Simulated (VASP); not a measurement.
# Ag2O (Pn-3m) in VASP: a series of runs

Runs on Ag2O. Level: PBE. Tasks: single point.

All numbers are computed with VASP 6.6.1; they aren't measurements. Logs are shortened: lines on timing, memory, paths and dates and some standing lists are left out, and cuts for length are marked.

**1. The cell of the first run**

Symmetry: Pn-3m, No. 224, cubic system. The conventional cell has a = 4.718 Å, b = 4.718 Å, c = 4.718 Å, α = 90.00°, β = 90.00°, γ = 90.00°. Ag (site symmetry -3m) has 2 O at 2.04 Å within 2.7 Å. O (site symmetry -43m) has 4 Ag at 2.04 Å within 2.7 Å.

**2. Single point, PBE, non-collinear spin, zero start, spin-orbit coupling**

INCAR reads:

```
SYSTEM = Ag2O
PREC     = Accurate       ! precision mode
ENCUT    = 520            ! plane-wave cutoff, eV
EDIFF    = 1E-6           ! SCF threshold, eV
ISMEAR   = -1             ! smearing method
SIGMA    = 0.05           ! smearing width, eV
LREAL    = .False.        ! projectors in reciprocal space
LASPH    = .True.         ! aspherical terms in the spheres
NELM     = 150            ! most SCF steps
ALGO     = Normal         ! electronic algorithm
ISIF     = 2              ! what is computed and relaxed
LWAVE    = .False.        ! write WAVECAR
LCHARG   = .True.         ! write CHGCAR
LNONCOLLINEAR= .True.         ! non-collinear magnetism
MAGMOM   = 0 0 0 0 0 0 0 0 0 0 0 0 0 0 0 0 0 0 ! initial moments
LORBIT   = 11             ! projections on sites
LSORBIT  = .True.         ! spin-orbit coupling
GGA_COMPAT= .False.      
LORBMOM  = .True.       
LMAXMIX  = 4              ! l up to which the mixer works
GGA      = PE             ! functional
LVHAR    = .True.       
NBANDS   = 72             ! bands
```

KPOINTS reads:

```
regular mesh
0
Gamma
  5 5 5
  0 0 0
```

POSCAR reads:

```
Ag2O
1.0
    4.7180000000      0.0000000000      0.0000000000
    0.0000000000      4.7180000000      0.0000000000
    0.0000000000      0.0000000000      4.7180000000
Ag O
4 2
Direct
    0.7500000000      0.2500000000      0.7500000000
    0.7500000000      0.7500000000      0.2500000000
    0.2500000000      0.7500000000      0.7500000000
    0.2500000000      0.2500000000      0.2500000000
    0.5000000000      0.5000000000      0.5000000000
    0.0000000000      0.0000000000      0.0000000000
```

Potentials or basis: VASP PAW PBE potentials, release 64 (Ag, O).

On the command line:

```bash
> cat potpaw_PBE.64/Ag/POTCAR potpaw_PBE.64/O/POTCAR > POTCAR
> mpirun -np 1 vasp_ncl > vasp.out
```

OUTCAR:

```text
SYSTEM = Ag2O
   PREC = Accurate
   ENCUT = 520
   EDIFF = 1E-6
   ISMEAR = -1
   LREAL = .False.
   LASPH = .True.
   NELM = 150
   ISIF = 2
   LNONCOLLINEAR = .True.
   LORBIT = 11
   LSORBIT = .True.
   GGA = PE

 ion  position               nearest neighbor table
   1  0.750  0.250  0.750-   5 2.04   6 2.04   4 3.34   2 3.34   3 3.34   2 3.34   4 3.34   2 3.34
                             3 3.34   2 3.34   3 3.34   4 3.34   4 3.34   3 3.34
   2  0.750  0.750  0.250-   5 2.04   6 2.04   4 3.34   1 3.34   3 3.34   1 3.34   3 3.34   1 3.34
                             4 3.34   1 3.34   3 3.34   4 3.34   3 3.34   4 3.34
   3  0.250  0.750  0.750-   5 2.04   6 2.04   4 3.34   1 3.34   2 3.34   2 3.34   4 3.34   1 3.34
                             4 3.34   4 3.34   1 3.34   2 3.34   2 3.34   1 3.34
   4  0.250  0.250  0.250-   5 2.04   6 2.04   3 3.34   1 3.34   2 3.34   1 3.34   3 3.34   2 3.34
                             3 3.34   3 3.34   1 3.34   2 3.34   1 3.34   2 3.34
   5  0.500  0.500  0.500-   1 2.04   2 2.04   3 2.04   4 2.04
   6  0.000  0.000  0.000-   1 2.04   2 2.04   3 2.04   4 2.04

  LATTYP: Found a simple cubic cell.
 ALAT       =     4.7180000000

  Lattice vectors:

 A1 = (   4.7180000000,   0.0000000000,   0.0000000000)
 A2 = (   0.0000000000,   4.7180000000,   0.0000000000)
 A3 = (   0.0000000000,   0.0000000000,   4.7180000000)

Analysis of symmetry for initial positions (statically):
=====================================================================
 Subroutine PRICEL returns:
 Original cell was already a primitive cell.

 Routine SETGRP: Setting up the symmetry group for a
 simple cubic supercell.

 Subroutine GETGRP returns: Found 48 space group operations
 (whereof 24 operations were pure point group operations)
 out of a pool of 48 trial point group operations.

The static configuration has the point symmetry T_d .
 The point group associated with its full space group is O_h .

Analysis of symmetry for dynamics (positions and initial velocities):
=====================================================================
 Subroutine PRICEL returns:
 Original cell was already a primitive cell.

 Routine SETGRP: Setting up the symmetry group for a
 simple cubic supercell.

 Subroutine GETGRP returns: Found 48 space group operations
 (whereof 24 operations were pure point group operations)
 out of a pool of 48 trial point group operations.

The dynamic configuration has the point symmetry T_d .
 The point group associated with its full space group is O_h .

Analysis of structural, dynamic, and magnetic symmetry:
=====================================================================
 Subroutine PRICEL returns:
 Original cell was already a primitive cell.

 Routine SETGRP: Setting up the symmetry group for a
 simple cubic supercell.

 Subroutine GETGRP returns: Found 48 space group operations
 (whereof 24 operations were pure point group operations)
 out of a pool of 48 trial point group operations.

The overall configuration has the point symmetry T_d .
 The point group associated with its full space group is O_h .

 Subroutine INISYM returns: Found 48 space group operations
 (whereof 24 operations are pure point group operations),
 and found     1 'primitive' translations

----------------------------------------------------------------------------------------

                                     Primitive cell

  volume of cell :     105.0204

  direct lattice vectors                    reciprocal lattice vectors
     4.718000000  0.000000000  0.000000000     0.211954218  0.000000000  0.000000000
     0.000000000  4.718000000  0.000000000     0.000000000  0.211954218  0.000000000
     0.000000000  0.000000000  4.718000000     0.000000000  0.000000000  0.211954218

  length of vectors
     4.718000000  4.718000000  4.718000000     0.211954218  0.211954218  0.211954218

  position of ions in fractional coordinates (direct lattice)
     0.750000000  0.250000000  0.750000000
     0.750000000  0.750000000  0.250000000
     0.250000000  0.750000000  0.750000000
[... 132 lines left out ...]
      4     -13.5211      1.00000
      5      -2.2392      1.00000
      6      -2.2392      1.00000
[... 699 lines left out ...]
     67       9.6196      0.00000
     68       9.6196      0.00000
 [bands above 68 left out]

------------------------ aborting loop because EDIFF is reached ----------------------------------------

  FORCE on cell =-STRESS in cart. coord.  units (eV):
  Direction    XX          YY          ZZ          XY          YZ          ZX
  --------------------------------------------------------------------------------------
  -------------------------------------------------------------------------------------
  Total        3.0685331      3.0685331      3.0685331      0.0000000      0.0000000      0.0000000
  in kB       46.8131203     46.8131203     46.8131203      0.0000000      0.0000000      0.0000000
  external PRESSURE =      46.8131203 kB  Pullay stress =       0.0000000 kB

 VOLUME and BASIS-vectors are now :
 -----------------------------------------------------------------------------
  energy-cutoff  :      520.00
  volume of cell :      105.02
      direct lattice vectors                 reciprocal lattice vectors
     4.718000000  0.000000000  0.000000000     0.211954218  0.000000000  0.000000000
     0.000000000  4.718000000  0.000000000     0.000000000  0.211954218  0.000000000
     0.000000000  0.000000000  4.718000000     0.000000000  0.000000000  0.211954218

 POSITION                                       TOTAL-FORCE (eV/Angst)
 -----------------------------------------------------------------------------------
      3.53850      1.17950      3.53850        -0.000000      0.000000     -0.000000
      3.53850      3.53850      1.17950        -0.000000      0.000000      0.000000
      1.17950      3.53850      3.53850        -0.000000     -0.000000      0.000000
      1.17950      1.17950      1.17950         0.000000     -0.000000     -0.000000
      2.35900      2.35900      2.35900        -0.000000     -0.000000     -0.000000
      0.00000      0.00000      0.00000        -0.000000     -0.000000     -0.000000
 -----------------------------------------------------------------------------------
    total drift:                                0.000000      0.000000      0.000000

  FREE ENERGIE OF THE ION-ELECTRON SYSTEM (eV)
  ---------------------------------------------------
  free  energy   TOTEN  =       -21.4736636858 eV

  energy  without entropy=      -21.4717631607  energy(sigma->0) =      -21.47271342

 orbital moment (x)

 # of ion     p       d       tot
 ----------------------------------------
  1         0.000  -0.000  -0.000
  2         0.000   0.000   0.000
  3        -0.000  -0.000  -0.000
  4        -0.000  -0.000  -0.000
  5         0.000   0.000   0.000
  6         0.000   0.000   0.000
 ----------------------------------------
            0.000  -0.000  -0.000

 orbital moment (y)

 # of ion     p       d       tot
 ----------------------------------------
  1         0.000   0.000   0.000
  2        -0.000  -0.000  -0.000
  3        -0.000  -0.000  -0.000
  4         0.000   0.000   0.000
  5        -0.000   0.000  -0.000
  6         0.000   0.000   0.000
 ----------------------------------------
           -0.000   0.000   0.000

 orbital moment (z)

 # of ion     p       d       tot
 ----------------------------------------
  1         0.000   0.000   0.000
  2         0.000   0.000   0.000
  3         0.000   0.000   0.000
  4         0.000   0.000   0.000
  5         0.000   0.000   0.000
  6         0.000   0.000   0.000
 ----------------------------------------
            0.000   0.000   0.000

 Spin-Orbit-Coupling matrix elements

 Ion:    1  E_soc:     -0.0518093
 l=   1
     0.0000000    -0.0014137    -0.0014137
    -0.0014137     0.0000000    -0.0014137
    -0.0014137    -0.0014137     0.0000000
 l=   2
     0.0000000    -0.0016996     0.0000000    -0.0016996    -0.0055215
    -0.0016996     0.0000000    -0.0041411    -0.0016996    -0.0013804
     0.0000000    -0.0041411     0.0000000    -0.0041411     0.0000000
    -0.0016996    -0.0016996    -0.0041411     0.0000000    -0.0013804
    -0.0055215    -0.0013804     0.0000000    -0.0013804     0.0000000
 l=   3
     0.0000000     0.0000000     0.0000000     0.0000000     0.0000000     0.0000000     0.0000000
     0.0000000     0.0000000     0.0000000     0.0000000     0.0000000     0.0000000     0.0000000
     0.0000000     0.0000000     0.0000000     0.0000000     0.0000000     0.0000000     0.0000000
     0.0000000     0.0000000     0.0000000     0.0000000     0.0000000     0.0000000     0.0000000
[... 89 lines left out ...]
 l=   2
     0.0000000     0.0000000     0.0000000     0.0000000     0.0000000
     0.0000000     0.0000000     0.0000000     0.0000000     0.0000000
     0.0000000     0.0000000     0.0000000     0.0000000     0.0000000
     0.0000000     0.0000000     0.0000000     0.0000000     0.0000000
     0.0000000     0.0000000     0.0000000     0.0000000     0.0000000
 l=   3
     0.0000000     0.0000000     0.0000000     0.0000000     0.0000000     0.0000000     0.0000000
     0.0000000     0.0000000     0.0000000     0.0000000     0.0000000     0.0000000     0.0000000
     0.0000000     0.0000000     0.0000000     0.0000000     0.0000000     0.0000000     0.0000000
     0.0000000     0.0000000     0.0000000     0.0000000     0.0000000     0.0000000     0.0000000
     0.0000000     0.0000000     0.0000000     0.0000000     0.0000000     0.0000000     0.0000000
     0.0000000     0.0000000     0.0000000     0.0000000     0.0000000     0.0000000     0.0000000
     0.0000000     0.0000000     0.0000000     0.0000000     0.0000000     0.0000000     0.0000000

 total charge

# of ion       s       p       d       tot
------------------------------------------
    1        0.402   0.251   9.189   9.841
    2        0.402   0.251   9.189   9.841
    3        0.402   0.251   9.189   9.841
    4        0.402   0.251   9.189   9.841
    5        1.548   3.413   0.000   4.960
    6        1.548   3.413   0.000   4.960
--------------------------------------------------
tot          4.702   7.829  36.755  49.285

 magnetization (x)

# of ion       s       p       d       tot
------------------------------------------
    1        0.000   0.000   0.000   0.000
    2        0.000   0.000   0.000   0.000
    3        0.000   0.000   0.000   0.000
    4        0.000   0.000   0.000   0.000
    5        0.000   0.000   0.000   0.000
    6        0.000   0.000   0.000   0.000
--------------------------------------------------
tot          0.000   0.000   0.000   0.000

 magnetization (y)

# of ion       s       p       d       tot
------------------------------------------
    1        0.000   0.000   0.000   0.000
    2        0.000   0.000   0.000   0.000
    3        0.000   0.000   0.000   0.000
    4        0.000  -0.000   0.000   0.000
    5        0.000   0.000   0.000   0.000
    6        0.000   0.000   0.000   0.000
--------------------------------------------------
tot          0.000   0.000   0.000   0.000

 magnetization (z)

# of ion       s       p       d       tot
------------------------------------------
    1        0.000   0.000   0.000   0.000
    2        0.000   0.000   0.000   0.000
    3        0.000   0.000   0.000   0.000
    4        0.000   0.000   0.000   0.000
    5       -0.000   0.000   0.000   0.000
    6       -0.000  -0.000   0.000  -0.000
--------------------------------------------------
tot         -0.000   0.000   0.000  -0.000
```

It took 3 min on 1 thread of Intel Xeon 8259CL, shared host; peak memory 0.44 GiB.

Results:

```yaml
Free_energy: -21.4737 eV
Pressure: 4.7 GPa
Net_moment: 0.00 μB per cell
Valence_electrons_inside_the_program's_atomic_spheres: Ag 9.84; O 4.96
```

Moments on the atoms (μB; x, y, z):
```
Ag  0.00 0.00 0.00
Ag  0.00 0.00 0.00
Ag  0.00 0.00 0.00
Ag  0.00 0.00 0.00
O   0.00 0.00 0.00
O   0.00 0.00 0.00
```

Caveat: the cell stands under pressure.

**3. Single point, PBE**

This run uses another cell than the first one, of 16.45 Å³/atom.

INCAR reads:

```
SYSTEM = Ag2O
  PREC = Accurate
  ENCUT = 520
  EDIFF = 1E-6
  ISMEAR = -1
  SIGMA = 0.05
  LREAL = .False.
  LASPH = .True.
  NELM = 60
  ALGO = Normal
  ISIF = 2
  LWAVE = .False.
  LCHARG = .False.
  GGA = PE
  NBANDS = 37
```

KPOINTS is that of step 2.

Edit POSCAR of step 2 so:

```diff
@@ -2,5 +2,5 @@
 1.0
-    4.7180000000      0.0000000000      0.0000000000
-    0.0000000000      4.7180000000      0.0000000000
-    0.0000000000      0.0000000000      4.7180000000
+    4.6216872609      0.0000000000      0.0000000000
+    0.0000000000      4.6216872609      0.0000000000
+    0.0000000000      0.0000000000      4.6216872609
 Ag O
```

Potentials or basis: VASP PAW PBE potentials, release 64 (Ag, O).

On the command line:

```bash
> cat potpaw_PBE.64/Ag/POTCAR potpaw_PBE.64/O/POTCAR > POTCAR
> mpirun -np 1 vasp_std > vasp.out
```

Run time: 39 s. Hardware: 1 thread of Intel Xeon 8259CL, shared host; peak memory 0.21 GiB.

It converged, with:

- Free energy: -21.0521 eV
- Pressure: 11.5 GPa
- Band gap on the k mesh: 0.14 eV

Levels at points of the mesh, in eV from the valence-band top:
```
           k point  band 26  band 27  band 28  band 29  band 30  band 31
(0.00, 0.00, 0.00)     0.00     0.00     0.00     0.14     1.76     1.76
```

Caveat: the cell stands under pressure; semilocal functionals underestimate gaps, and a narrow one can read as zero; an odd mesh through Γ misses points on the zone boundary, where band edges can lie.
